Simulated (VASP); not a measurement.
# CaAu3 (I4mm) in VASP: single point with PBEsol

Aim: the single point of CaAu3 with PBEsol.

All numbers are computed with VASP 6.6.1; they aren't measurements. Logs are shortened: lines on timing, memory, paths and dates and some standing lists are left out, and cuts for length are marked.

## (1) The cell of the first run

It takes space group I4mm (No. 107, tetragonal). Conventional cell: a = 4.866 Å, b = 4.866 Å, c = 7.293 Å, α = 90.00°, β = 90.00°, γ = 90.00°. Within 4.0 Å of Ca (site symmetry 4mm) lie 14 Au at 3.00 to 3.73 Å. Au (site symmetry 2mm) has 4 Ca at 3.00 to 3.08 Å and 10 Au at 3.03 to 3.65 Å within 4.0 Å. Within 4.0 Å of Au (site symmetry 4mm) lie 8 Au at 3.03 to 3.05 Å and 6 Ca at 3.44 to 3.73 Å.

## (2) Single point, PBEsol (strained and its atoms moved)

File INCAR:

```
SYSTEM = CaAu3
PREC = Accurate ; ENCUT = 520
EDIFF = 1E-7 ; ISMEAR = 0
SIGMA = 0.1 ; LREAL = .FALSE.
LASPH = .TRUE. ; NELM = 60
ALGO = Fast ; ISIF = 2
LWAVE = .FALSE. ; LCHARG = .TRUE.
GGA = PS ; LELF = .TRUE.
LVHAR = .TRUE. ; NBANDS = 30
```

File KPOINTS:

```
Automatic mesh
0
G
  10 10 10
  0 0 0
```

File POSCAR:

```
CaAu3
1.0
    0.0000000000      3.4407888208      3.4407888208
    3.6466987252      0.0000000000      3.4407888208
    3.6466987252      3.4407888208      0.0000000000
Ca Au
1 3
Direct
    0.0073524125     -0.0073524125     -0.0073524125
    0.2483996666      0.2516003334      0.2516003334
    0.7483996666      0.7516003334      0.7516003334
    0.4958482542      0.5041517458      0.5041517458
```

Potentials or basis: VASP PAW PBE potentials, release 64 (Ca_sv, Au).

Launch:

```
cat potpaw_PBE.64/Ca_sv/POTCAR potpaw_PBE.64/Au/POTCAR > POTCAR
mpirun -np 1 vasp_std > vasp.out
```

OUTCAR:

```text
SYSTEM = CaAu3
   PREC = Accurate
   ENCUT = 520
   EDIFF = 1E-7
   ISMEAR = 0
   LREAL = .FALSE.
   LASPH = .TRUE.
   NELM = 60
   ISIF = 2
   GGA = PS

 ion  position               nearest neighbor table
   1  0.007  0.993  0.993-   3 3.00   3 3.00   2 3.00   2 3.00   3 3.08   3 3.08   2 3.08   2 3.08

   2  0.248  0.252  0.252-   1 3.00   1 3.00   4 3.03   4 3.03   4 3.05   4 3.05   1 3.08   1 3.08
                             3 3.44   3 3.44   3 3.44   3 3.44
   3  0.748  0.752  0.752-   1 3.00   1 3.00   4 3.03   4 3.03   4 3.05   4 3.05   1 3.08   1 3.08
                             2 3.44   2 3.44   2 3.44   2 3.44
   4  0.496  0.504  0.504-   2 3.03   2 3.03   3 3.03   3 3.03   2 3.05   3 3.05   3 3.05   2 3.05

  LATTYP: Found a body centered tetragonal cell.
 ALAT       =     4.8660102156
 C/A-ratio  =     1.4988454868

  Lattice vectors:

 A1 = (   3.6466987252,   0.0000000000,   3.4407888208)
 A2 = (   3.6466987252,   0.0000000000,  -3.4407888208)
 A3 = (  -3.6466987252,   3.4407888208,   0.0000000000)

Analysis of symmetry for initial positions (statically):
=====================================================================
 Subroutine PRICEL returns:
 Original cell was already a primitive cell.

 Routine SETGRP: Setting up the symmetry group for a
 body centered tetragonal supercell.

 Subroutine GETGRP returns: Found  8 space group operations
 (whereof  8 operations were pure point group operations)
 out of a pool of 16 trial point group operations.

The static configuration has the point symmetry C_4v.

Analysis of symmetry for dynamics (positions and initial velocities):
=====================================================================
 Subroutine PRICEL returns:
 Original cell was already a primitive cell.

 Routine SETGRP: Setting up the symmetry group for a
 body centered tetragonal supercell.

 Subroutine GETGRP returns: Found  8 space group operations
 (whereof  8 operations were pure point group operations)
 out of a pool of 16 trial point group operations.

The dynamic configuration has the point symmetry C_4v.

 Subroutine INISYM returns: Found  8 space group operations
 (whereof  8 operations are pure point group operations),
 and found     1 'primitive' translations

----------------------------------------------------------------------------------------

                                     Primitive cell

  volume of cell :      86.3467

  direct lattice vectors                    reciprocal lattice vectors
     0.000000000  3.440788821  3.440788821    -0.137110312  0.145315515  0.145315515
     3.646698725  0.000000000  3.440788821     0.137110312 -0.145315515  0.145315515
     3.646698725  3.440788821  0.000000000     0.137110312  0.145315515 -0.145315515

  length of vectors
     4.866010216  5.013725092  5.013725092     0.247047436  0.247047436  0.247047436

  position of ions in fractional coordinates (direct lattice)
     0.007352412  0.992647588  0.992647588
     0.248399667  0.251600333  0.251600333
     0.748399667  0.751600333  0.751600333
     0.495848254  0.504151746  0.504151746

  ion indices of the primitive-cell ions
   primitive index   ion index
                 1           1
                 2           2
                 3           3
                 4           4

----------------------------------------------------------------------------------------

 KPOINTS: Automatic mesh

Automatic generation of k-mesh.
 Grid dimensions read from file:
 generate k-points for:   10   10   10

 Generating k-lattice:

  Cartesian coordinates                     Fractional coordinates (reciprocal lattice)
    -0.013711031  0.014531552  0.014531552     0.100000000  0.000000000  0.000000000
     0.013711031 -0.014531552  0.014531552     0.000000000  0.100000000  0.000000000
     0.013711031  0.014531552 -0.014531552     0.000000000  0.000000000  0.100000000

  Length of vectors
     0.024704744  0.024704744  0.024704744

  Shift w.r.t. Gamma in fractional coordinates (k-lattice)
     0.000000000  0.000000000  0.000000000

 Subroutine IBZKPT returns following result:
 ===========================================

 Found    102 irreducible k-points:

 Following reciprocal coordinates:
            Coordinates               Weight
  0.000000  0.000000  0.000000      1.000000
  0.100000  0.000000  0.000000      8.000000
  0.200000  0.000000  0.000000      8.000000
  0.300000  0.000000  0.000000      8.000000
  0.400000  0.000000  0.000000      8.000000
  0.500000  0.000000  0.000000      4.000000
[... 16 lines left out ...]
  0.300000  0.300000  0.000000      4.000000
  0.400000  0.300000  0.000000     16.000000
 [... further k-points ...]
   k-points           NKPTS =    102   k-points in BZ     NKDIM =    102   number of bands    NBANDS=     30
   number of dos      NEDOS =    301   number of ions     NIONS =      4
   total plane-waves  NPLWV =  57600
   dimension x,y,z NGX =    36 NGY =   40 NGZ =   40
   dimension x,y,z NGXF=    72 NGYF=   80 NGZF=   80
   ions per type =               1   3
   NGX,Y,Z   is equivalent  to a cutoff of  12.30, 13.26, 13.26 a.u.
   NGXF,Y,Z  is equivalent  to a cutoff of  24.60, 26.53, 26.53 a.u.
 SYSTEM =  CaAu3
   PREC   = accura    normal or accurate (medium, high low for compatibility)
   ISTART =      0    job   : 0-new  1-cont  2-samecut
   ICHARG =      2    charge: 1-file 2-atom 10-const
   ISPIN  =      1    spin polarized calculation?
   LNONCOLLINEAR =      F non collinear calculations
   LSORBIT =      F    spin-orbit coupling
   LASPH  =      T    aspherical Exc in radial PAW
   ENCUT  =  520.0 eV  38.22 Ry    6.18 a.u.   9.05  9.32  9.32*2*pi/ulx,y,z
   NELM   =     60;   NELMIN=  2; NELMDL= -5     # of ELM steps
   EDIFF  = 0.1E-06   stopping-criterion for ELM
   LREAL  =      F    real-space projection
   EDIFFG = 0.1E-05   stopping-criterion for IOM
   NSW    =      0    number of steps for IOM
   IBRION =     -1    ionic relax: 0-MD 1-quasi-New 2-CG
   NFREE  =      0    steps in history (QN), initial steepest desc. (CG)
   ISIF   =      2    stress and relaxation
   ISYM   =      2    0-nonsym 1-usesym 2-fastsym
   POTIM  = 0.5000    time-step for ionic-motion
   TEBEG  =    0.0;   TEEND  =   0.0 temperature during run
   PSTRESS=    0.0 pullay stress
   NELECT =      43.0000    total number of electrons
   NUPDOWN=      -1.0000    fix difference up-down
   EMIN   =  10.00;   EMAX   =-10.00  energy-range for DOS
   EFERMI =   0.00;   METHOD = LEGACY
   ISMEAR =     0;   SIGMA  =   0.10  broadening in eV -4-tet -1-fermi 0-gaus
   EFERMI_NEDOS =   21; number of points for ismear=-14 and -15
   IALGO  =     68    algorithm
   IMIX   =      4    mixing-type and parameters
     AMIX     =   0.40;   BMIX     =  1.00
     AMIX_MAG =   1.60;   BMIX_MAG =  1.00
  volume/ion in A,a.u.               =      21.59       145.67
  Fermi-wavevector in a.u.,A,eV,Ry     =   1.297624  2.452155 22.909886  1.683829
  Thomas-Fermi vector in A             =   2.429005
   LORBIT       =      0    0 simple, 1 ext, 2 COOP (PROOUT), +10 PAW based schemes
   GGA     = PS    functional components
   LHFCALC =     F    Hartree Fock is set to
   AEXX    =    0.0000 exact exchange contribution
   IVDW    =     0    specifies the selected vdW correction
   LEPSILON=     F    determine dielectric tensor
   LRPA    =     F    only Hartree local field effects (RPA)
 non-spin polarized calculation
 RMM-DIIS sequential band-by-band and
 Gauss-broadening in eV      SIGMA  =   0.10
  energy-cutoff  :      520.00
  volume of cell :       86.35
 maximum number of plane-waves:      2346
   NGX = 19   NGY = 19   NGZ = 19

 number of electron      42.9999999 magnetization

 Free energy of the ion-electron system (eV)
  ---------------------------------------------------
  ext. energy  EPLUGINS =         0.00000000
  ---------------------------------------------------
  free energy    TOTEN  =       -15.59180894 eV

  energy without entropy =      -15.58616271  energy(sigma->0) =      -15.58898583

 E-fermi :   5.8537     XC(G=0): -11.1693

 val. band max:        5.8472848357   @ k =   0.2000   0.3000   0.1000
 cond. band min:       5.8556387224   @ k =   0.4000  -0.3000   0.2000
 fundamental gap:      0.0083538867
 Fermi energy:         5.8537075639

 k-point     1 :       0.0000    0.0000    0.0000
  band No.  band energies     occupation
      1     -34.4257      2.00000
      2     -15.5558      2.00000
      3     -15.5558      2.00000
      4     -15.5544      2.00000
      5      -1.5847      2.00000
      6       0.7940      2.00000
[... 22 lines left out ...]
     29      11.5950      0.00000
     30      11.5950      0.00000

 k-point     2 :       0.1000    0.0000    0.0000
  band No.  band energies     occupation
      1     -34.4256      2.00000
      2     -15.5571      2.00000
      3     -15.5558      2.00000
      4     -15.5547      2.00000
      5      -1.4725      2.00000
      6       0.8404      2.00000
[... 22 lines left out ...]
     29      11.9875      0.00000
     30      12.3965      0.00000

 k-point     3 :       0.2000    0.0000    0.0000
  band No.  band energies     occupation
      1     -34.4254      2.00000
      2     -15.5609      2.00000
      3     -15.5560      2.00000
      4     -15.5553      2.00000
      5      -1.1491      2.00000
      6       0.9716      2.00000
[... 22 lines left out ...]
     29      12.0338      0.00000
     30      12.6072      0.00000

 k-point     4 :       0.3000    0.0000    0.0000
  band No.  band energies     occupation
      1     -34.4251      2.00000
      2     -15.5657      2.00000
      3     -15.5562      2.00000
      4     -15.5558      2.00000
      5      -0.6564      2.00000
      6       1.1308      2.00000
[... 22 lines left out ...]
     29      11.9177      0.00000
     30      12.3381      0.00000

 k-point     5 :       0.4000    0.0000    0.0000
  band No.  band energies     occupation
      1     -34.4249      2.00000
      2     -15.5695      2.00000
      3     -15.5563      2.00000
      4     -15.5563      2.00000
      5      -0.0884      2.00000
      6       1.1769      2.00000
[... 22 lines left out ...]
     29      11.8646      0.00000
     30      12.7823      0.00000
[... 526 lines left out ...]
     29      11.3865      0.00000
     30      12.1441      0.00000

 k-point    22 :      -0.2000    0.2000   -0.0000
  band No.  band energies     occupation
      1     -34.4251      2.00000
      2     -15.5642      2.00000
      3     -15.5586      2.00000
      4     -15.5560      2.00000
      5      -0.5381      2.00000
      6       1.0428      2.00000
[... 22 lines left out ...]
     29      11.3147      0.00000
     30      11.7307      0.00000

 k-point    23 :       0.3000    0.3000    0.0000
  band No.  band energies     occupation
      1     -34.4250      2.00000
      2     -15.5679      2.00000
      3     -15.5579      2.00000
      4     -15.5554      2.00000
      5      -0.3247      2.00000
      6       0.9295      2.00000
[... 22 lines left out ...]
     29      11.0031      0.00000
     30      11.8126      0.00000

 k-point    24 :       0.4000    0.3000    0.0000
  band No.  band energies     occupation
      1     -34.4248      2.00000
      2     -15.5696      2.00000
      3     -15.5586      2.00000
      4     -15.5560      2.00000
      5       0.0625      2.00000
      6       0.7560      2.00000
[... 22 lines left out ...]
     29      11.1223      0.00000
     30      12.2621      0.00000

 [... further k-points ...]
[... 5 lines left out ...]
  --------------------------------------------------------------------------------------
  -------------------------------------------------------------------------------------
  Total       -4.2021243     -4.2759571     -4.2759571      0.0000000      0.0000000      0.0000000
  in kB      -77.9710822    -79.3410606    -79.3410606      0.0000000      0.0000000      0.0000000
  external PRESSURE =     -78.8844011 kB  Pullay stress =       0.0000000 kB

 VOLUME and BASIS-vectors are now :
 -----------------------------------------------------------------------------
  energy-cutoff  :      520.00
  volume of cell :       86.35
      direct lattice vectors                 reciprocal lattice vectors
     0.000000000  3.440788821  3.440788821    -0.137110312  0.145315515  0.145315515
     3.646698725  0.000000000  3.440788821     0.137110312 -0.145315515  0.145315515
     3.646698725  3.440788821  0.000000000     0.137110312  0.145315515 -0.145315515

 POSITION                                       TOTAL-FORCE (eV/Angst)
 -----------------------------------------------------------------------------------
      7.23977      3.44079      3.44079         0.273130      0.000000      0.000000
      1.83502      1.72039      1.72039        -0.115892      0.000000      0.000000
      5.48172      5.16118      5.16118        -0.115892     -0.000000     -0.000000
      3.67698      3.44079      3.44079        -0.041346      0.000000      0.000000
 -----------------------------------------------------------------------------------
    total drift:                               -0.000702      0.000013      0.000013

  FREE ENERGIE OF THE ION-ELECTRON SYSTEM (eV)
  ---------------------------------------------------
  free  energy   TOTEN  =       -15.5918089425 eV

  energy  without entropy=      -15.5861627104  energy(sigma->0) =      -15.58898583
```

Run time: 14 min. Hardware: 1 thread of Oxide Virtual Turin-like, shared host; peak memory 0.36 GiB.

What came out:

| Item | Value |
| --- | --- |
| Free energy | -15.5918 eV |
| Pressure | -7.9 GPa |
| Largest force | 0.273 eV/Å |
| Band gap on the k mesh | zero (an odd number of electrons rules out a gap without spin polarisation) |

Forces on the atoms (eV/Å):
```
Ca   0.273  0.000  0.000
Au  -0.116  0.000  0.000
Au  -0.116  0.000  0.000
Au  -0.041  0.000  0.000
```

Caveat: the cell differs from its parent crystal (strained and its atoms moved); the cell stands under tension; the PAW data sets were made with another functional, which shifts forces and pressure a little; spin-orbit coupling is left out, which moves the levels of the heavy elements.
